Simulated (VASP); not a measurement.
# BIr (P-6m2) in VASP: notebook

Runs on BIr. Level: PBEsol. Tasks: relaxation of cell and atoms, single point.

All numbers are computed with VASP 6.6.1; they aren't measurements. Logs are shortened: lines on timing, memory, paths and dates and some standing lists are left out, and cuts for length are marked.

### 1 The cell of the first run

The structure is hexagonal, space group P-6m2 (No. 187). The conventional cell has a = 3.042 Å, b = 3.042 Å, c = 2.703 Å, α = 90.00°, β = 90.00°, γ = 120.00°. B (site symmetry -6m2) has 6 Ir at 2.22 Å and 2 B at 2.70 Å within 2.9 Å. Within 2.9 Å of Ir (site symmetry -6m2) lie 6 B at 2.22 Å and 2 Ir at 2.70 Å.

### 2 Relaxation of cell and atoms, PBEsol, target pressure 5 GPa, at which the enthalpy is minimised

Input file INCAR:

```
ALGO = Normal ; EDIFF = 1E-7
EDIFFG = -0.01 ; ENCUT = 500
GGA = PS ; GGA_COMPAT = F
IBRION = 2 ; ISIF = 3
ISMEAR = 0 ; LASPH = T
LCHARG = F ; LREAL = F
LWAVE = F ; NELM = 120
NELMIN = 4 ; NSW = 50
PREC = Accurate ; PSTRESS = 50.0
SIGMA = 0.15
```

Input file KPOINTS:

```
k-points
0
Gamma
  13 13 12
```

Input file POSCAR:

```
BIr
1.0
    3.0421080000      0.0000000000      0.0000000000
   -1.5210540000      2.6345428091      0.0000000000
    0.0000000000      0.0000000000      2.7029720000
B Ir
1 1
Direct
    0.3333333333      0.6666666667      0.5000000000
    0.0000000000      0.0000000000      0.0000000000
```

Potentials or basis: VASP PAW PBE potentials, release 64 (B, Ir).

Launch:

```console
$ cat potpaw_PBE.64/B/POTCAR potpaw_PBE.64/Ir/POTCAR > POTCAR
$ mpirun -np 1 vasp_std > vasp.out
```

OUTCAR:

```text
EDIFF = 1E-7
   EDIFFG = -0.01
   ENCUT = 500
   GGA = PS
   IBRION = 2
   ISIF = 3
   ISMEAR = 0
   LASPH = T
   LREAL = F
   NELM = 120
   NELMIN = 4
   NSW = 50
   PREC = Accurate
   PSTRESS = 50.0

 ion  position               nearest neighbor table
   1  0.333  0.667  0.500-   2 2.22   2 2.22   2 2.22   2 2.22   2 2.22   2 2.22
   2  0.000  0.000  0.000-   1 2.22   1 2.22   1 2.22   1 2.22   1 2.22   1 2.22

  LATTYP: Found a hexagonal cell.
 ALAT       =     3.0421080000
 C/A-ratio  =     0.8885194083

  Lattice vectors:

 A1 = (   3.0421080000,   0.0000000000,   0.0000000000)
 A2 = (  -1.5210540000,   2.6345428091,   0.0000000000)
 A3 = (   0.0000000000,   0.0000000000,   2.7029720000)

Analysis of symmetry for initial positions (statically):
=====================================================================
 Subroutine PRICEL returns:
 Original cell was already a primitive cell.

 Routine SETGRP: Setting up the symmetry group for a
 hexagonal supercell.

 Subroutine GETGRP returns: Found 12 space group operations
 (whereof 12 operations were pure point group operations)
 out of a pool of 24 trial point group operations.

The static configuration has the point symmetry D_3h.

Analysis of symmetry for dynamics (positions and initial velocities):
=====================================================================
 Subroutine PRICEL returns:
 Original cell was already a primitive cell.

 Routine SETGRP: Setting up the symmetry group for a
 hexagonal supercell.

 Subroutine GETGRP returns: Found 12 space group operations
 (whereof 12 operations were pure point group operations)
 out of a pool of 24 trial point group operations.

The dynamic configuration has the point symmetry D_3h.

 Subroutine INISYM returns: Found 12 space group operations
 (whereof 12 operations are pure point group operations),
 and found     1 'primitive' translations

----------------------------------------------------------------------------------------

                                     Primitive cell

  volume of cell :      21.6631

  direct lattice vectors                    reciprocal lattice vectors
     3.042108000  0.000000000  0.000000000     0.328719427  0.189786250  0.000000000
    -1.521054000  2.634542809  0.000000000     0.000000000  0.379572500  0.000000000
     0.000000000  0.000000000  2.702972000     0.000000000  0.000000000  0.369963137

  length of vectors
     3.042108000  3.042108000  2.702972000     0.379572500  0.379572500  0.369963137

  position of ions in fractional coordinates (direct lattice)
     0.333333333  0.666666667  0.500000000
     0.000000000  0.000000000  0.000000000

  ion indices of the primitive-cell ions
   primitive index   ion index
                 1           1
                 2           2

----------------------------------------------------------------------------------------

 KPOINTS: k-points

Automatic generation of k-mesh.
 Grid dimensions read from file:
 generate k-points for:   13   13   12

 Generating k-lattice:

  Cartesian coordinates                     Fractional coordinates (reciprocal lattice)
     0.025286110  0.014598942  0.000000000     0.076923077  0.000000000  0.000000000
     0.000000000  0.029197885  0.000000000     0.000000000  0.076923077  0.000000000
     0.000000000  0.000000000  0.030830261     0.000000000  0.000000000  0.083333333

  Length of vectors
     0.029197885  0.029197885  0.030830261

  Shift w.r.t. Gamma in fractional coordinates (k-lattice)
     0.000000000  0.000000000  0.000000000

 Subroutine IBZKPT returns following result:
 ===========================================

 Found    147 irreducible k-points:

 Following reciprocal coordinates:
            Coordinates               Weight
  0.000000  0.000000  0.000000      1.000000
  0.076923  0.000000  0.000000      6.000000
  0.153846  0.000000  0.000000      6.000000
  0.230769  0.000000  0.000000      6.000000
  0.307692  0.000000  0.000000      6.000000
  0.384615  0.000000  0.000000      6.000000
[... 16 lines left out ...]
  0.076923  0.000000  0.083333     12.000000
  0.153846  0.000000  0.083333     12.000000
 [... further k-points ...]
   k-points           NKPTS =    147   k-points in BZ     NKDIM =    147   number of bands    NBANDS=     10
   number of dos      NEDOS =    301   number of ions     NIONS =      2
   total plane-waves  NPLWV =  11520
   dimension x,y,z NGX =    24 NGY =   24 NGZ =   20
   dimension x,y,z NGXF=    48 NGYF=   48 NGZF=   40
   ions per type =               1   1
   NGX,Y,Z   is equivalent  to a cutoff of  13.12, 13.12, 12.30 a.u.
   NGXF,Y,Z  is equivalent  to a cutoff of  26.23, 26.23, 24.60 a.u.
 SYSTEM =  unknown system
   PREC   = accura    normal or accurate (medium, high low for compatibility)
   ISTART =      0    job   : 0-new  1-cont  2-samecut
   ICHARG =      2    charge: 1-file 2-atom 10-const
   ISPIN  =      1    spin polarized calculation?
   LNONCOLLINEAR =      F non collinear calculations
   LSORBIT =      F    spin-orbit coupling
   LASPH  =      T    aspherical Exc in radial PAW
   ENCUT  =  500.0 eV  36.75 Ry    6.06 a.u.   5.55  5.55  4.93*2*pi/ulx,y,z
   NELM   =    120;   NELMIN=  4; NELMDL= -5     # of ELM steps
   EDIFF  = 0.1E-06   stopping-criterion for ELM
   LREAL  =      F    real-space projection
   EDIFFG = -.1E-01   stopping-criterion for IOM
   NSW    =     50    number of steps for IOM
   IBRION =      2    ionic relax: 0-MD 1-quasi-New 2-CG
   NFREE  =      1    steps in history (QN), initial steepest desc. (CG)
   ISIF   =      3    stress and relaxation
   ISYM   =      2    0-nonsym 1-usesym 2-fastsym
   POTIM  = 0.5000    time-step for ionic-motion
   TEBEG  =    0.0;   TEEND  =   0.0 temperature during run
   PSTRESS=   50.0 pullay stress
   NELECT =      12.0000    total number of electrons
   NUPDOWN=      -1.0000    fix difference up-down
   EMIN   =  10.00;   EMAX   =-10.00  energy-range for DOS
   EFERMI =   0.00;   METHOD = LEGACY
   ISMEAR =     0;   SIGMA  =   0.15  broadening in eV -4-tet -1-fermi 0-gaus
   EFERMI_NEDOS =   21; number of points for ismear=-14 and -15
   IALGO  =     38    algorithm
   IMIX   =      4    mixing-type and parameters
     AMIX     =   0.40;   BMIX     =  1.00
     AMIX_MAG =   1.60;   BMIX_MAG =  1.00
  volume/ion in A,a.u.               =      10.83        73.10
  Fermi-wavevector in a.u.,A,eV,Ry     =   1.344502  2.540740 24.595054  1.807685
  Thomas-Fermi vector in A             =   2.472490
   LORBIT       =      0    0 simple, 1 ext, 2 COOP (PROOUT), +10 PAW based schemes
   GGA     = PS    functional components
   LHFCALC =     F    Hartree Fock is set to
   AEXX    =    0.0000 exact exchange contribution
   IVDW    =     0    specifies the selected vdW correction
   LEPSILON=     F    determine dielectric tensor
   LRPA    =     F    only Hartree local field effects (RPA)
 conjugate gradient relaxation of ions
 non-spin polarized calculation
 Gauss-broadening in eV      SIGMA  =   0.15
  energy-cutoff  :      500.00
  volume of cell :       21.66
 maximum number of plane-waves:       573
 NGX is ok and might be reduce to    24
   NGX = 11   NGY = 11   NGZ =  9

--------------------------------------- Ionic step        1  -------------------------------------------

 number of electron      12.0000001 magnetization

 Free energy of the ion-electron system (eV)
  ---------------------------------------------------
  ext. energy  EPLUGINS =         0.00000000
  ---------------------------------------------------
  free energy    TOTEN  =       -17.28442374 eV

  energy without entropy =      -17.27589383  energy(sigma->0) =      -17.28015879

------------------------ aborting loop because EDIFF is reached ----------------------------------------

  FORCE on cell =-STRESS in cart. coord.  units (eV):
  Direction    XX          YY          ZZ          XY          YZ          ZX
  --------------------------------------------------------------------------------------
  -------------------------------------------------------------------------------------
  Total       -0.6201379     -0.6201379     -0.4940534      0.0000000      0.0000000      0.0000000
  in kB      -45.8645813    -45.8645813    -36.5395336      0.0000000      0.0000000      0.0000000
  external PRESSURE =     -92.7562321 kB  Pullay stress =      50.0000000 kB
[... 23 lines left out ...]
  enthalpy is  TOTEN    =       -16.6083705658 eV   P V=        0.6760531752

--------------------------------------- Ionic step        2  -------------------------------------------

 number of electron      12.0000000 magnetization

 E-fermi :  10.5893     XC(G=0): -13.7439

 val. band max:       10.5841951524   @ k =   0.3846   0.2308   0.4167
 cond. band min:      10.6142837176   @ k =   0.4615   0.0769   0.0000
 fundamental gap:      0.0300885652
 Fermi energy:        10.5893460093

 k-point     1 :       0.0000    0.0000    0.0000
  band No.  band energies     occupation
      1      -3.7264      2.00000
      2       3.2296      2.00000
      3       4.7945      2.00000
      4       4.7945      2.00000
      5       9.3794      2.00000
      6       9.3794      2.00000
      7      13.1789      0.00000
      8      16.6060      0.00000
      9      16.6060      0.00000
     10      18.9509      0.00000
[... 287 lines left out ...]
 k-point    24 :       0.1538    0.0000    0.0833
  band No.  band energies     occupation
      1      -2.9492      2.00000
      2       3.4132      2.00000
      3       4.4982      2.00000
      4       5.4137      2.00000
      5       7.8773      2.00000
      6       8.8876      2.00000
      7      14.3040      0.00000
      8      15.5382      0.00000
      9      15.9203      0.00000
     10      20.4022      0.00000

 [... further k-points ...]

------------------------ aborting loop because EDIFF is reached ----------------------------------------

  FORCE on cell =-STRESS in cart. coord.  units (eV):
  Direction    XX          YY          ZZ          XY          YZ          ZX
  --------------------------------------------------------------------------------------
  -------------------------------------------------------------------------------------
  Total        3.4776727      3.4776727      4.7688545      0.0000000      0.0000000      0.0000000
  in kB      282.0348032    282.0348032    386.7479918      0.0000000      0.0000000      0.0000000
  external PRESSURE =     266.9391994 kB  Pullay stress =      50.0000000 kB
[... 137 lines left out ...]
  enthalpy is  TOTEN    =       -16.6269126230 eV   P V=        0.6564639970

--------------------------------------- Ionic step        6  -------------------------------------------

 number of electron      12.0000000 magnetization

 Free energy of the ion-electron system (eV)
  ---------------------------------------------------
  ext. energy  EPLUGINS =         0.00000000
  ---------------------------------------------------
  free energy    TOTEN  =       -17.28387161 eV

  energy without entropy =      -17.27525376  energy(sigma->0) =      -17.27956269

 E-fermi :   9.5748     XC(G=0): -13.4081

 val. band max:        9.5506769559   @ k =   0.3846   0.2308   0.4167
 cond. band min:       9.5790042785   @ k =   0.3846   0.2308   0.5000
 fundamental gap:      0.0283273226
 Fermi energy:         9.5748053354

 k-point     1 :       0.0000    0.0000    0.0000
  band No.  band energies     occupation
      1      -4.0394      2.00000
      2       2.8607      2.00000
      3       4.3006      2.00000
      4       4.3006      2.00000
      5       8.4104      2.00000
      6       8.4104      2.00000
      7      12.1262      0.00000
      8      15.3608      0.00000
      9      15.3608      0.00000
     10      17.9070      0.00000
[... 287 lines left out ...]
 k-point    24 :       0.1538    0.0000    0.0833
  band No.  band energies     occupation
      1      -3.3071      2.00000
      2       3.0116      2.00000
      3       4.0224      2.00000
      4       4.8694      2.00000
      5       7.0584      2.00000
      6       7.9800      2.00000
      7      13.1507      0.00000
      8      14.2831      0.00000
      9      14.6912      0.00000
     10      19.2492      0.00000

 [... further k-points ...]

------------------------ aborting loop because EDIFF is reached ----------------------------------------

  FORCE on cell =-STRESS in cart. coord.  units (eV):
  Direction    XX          YY          ZZ          XY          YZ          ZX
  --------------------------------------------------------------------------------------
  -------------------------------------------------------------------------------------
  Total        0.6580596      0.6580596      0.6580126      0.0000000     -0.0000000      0.0000000
  in kB       50.0965584     50.0965584     50.0929851      0.0000000     -0.0000000      0.0000000
  external PRESSURE =       0.0953673 kB  Pullay stress =      50.0000000 kB
[... 17 lines left out ...]
  FREE ENERGIE OF THE ION-ELECTRON SYSTEM (eV)
  ---------------------------------------------------
  free  energy   TOTEN  =       -17.2838716140 eV

  energy  without entropy=      -17.2752537567  energy(sigma->0) =      -17.27956269

  enthalpy is  TOTEN    =       -16.6270804154 eV   P V=        0.6567911986

 reached required accuracy - stopping structural energy minimisation
```

Run time: 94 s. Hardware: 1 thread of Intel Xeon 8481C, shared host; peak memory 0.17 GiB.

Results:

```yaml
Free_energy: -17.2839 eV
Relaxed_volume: 10.52 Å³/atom
Relaxed_cell: a = 3.005 Å, b = 3.005 Å, c = 2.691 Å, α = 90.00°, β = 90.00°, γ = 120.00°
Space_group_after_relaxing_to_0.1_Å: P-6m2 (No. 187)
Energy_change_on_relaxing_the_run_minimises_the_enthalpy: +0.3 meV/atom
Ionic_steps: 6
Pressure_after_relaxing: 5.0 GPa
Band_gap_on_the_k_mesh: zero (bands 6 and 7 overlap by 1.21 eV)
```

The path:
| step | energy change (eV) | largest force (eV/Å) | pressure (GPa) | volume (Å³) |
| --- | --- | --- | --- | --- |
| 1 | 0.0000 | 0.0000 | -4.28 | 21.66 |
| 2 | 0.1441 | 0.0000 | 31.69 | 19.76 |
| 3 | 0.0004 | 0.0000 | 4.86 | 21.08 |
| 4 | 0.0008 | 0.0000 | 5.06 | 21.07 |
| 5 | 0.0010 | 0.0000 | 5.00 | 21.04 |
| 6 | 0.0006 | 0.0000 | 5.01 | 21.05 |

Final structure:
```cif
data_structure
_symmetry_space_group_name_H-M 'P 1'
_symmetry_Int_Tables_number 1
_cell_length_a 3.0052
_cell_length_b 3.0052
_cell_length_c 2.6909
_cell_angle_alpha 90.000
_cell_angle_beta 90.000
_cell_angle_gamma 120.000
_cell_volume 21.05
loop_
_atom_site_label
_atom_site_type_symbol
_atom_site_fract_x
_atom_site_fract_y
_atom_site_fract_z
_atom_site_occupancy
B1 B 0.33333 0.66667 0.50000 1
Ir1 Ir 0.00000 0.00000 0.00000 1
```

Caveat: the cell is relaxed towards a set pressure, so the run minimises the enthalpy, not the energy; the PAW data sets were made with another functional, which shifts forces and pressure a little; spin-orbit coupling is left out, which moves the levels of the heavy elements.

(Continued in part 2 of 2.)

The gap in the log of VASP goes by the Fermi energy; the results here count the filled bands.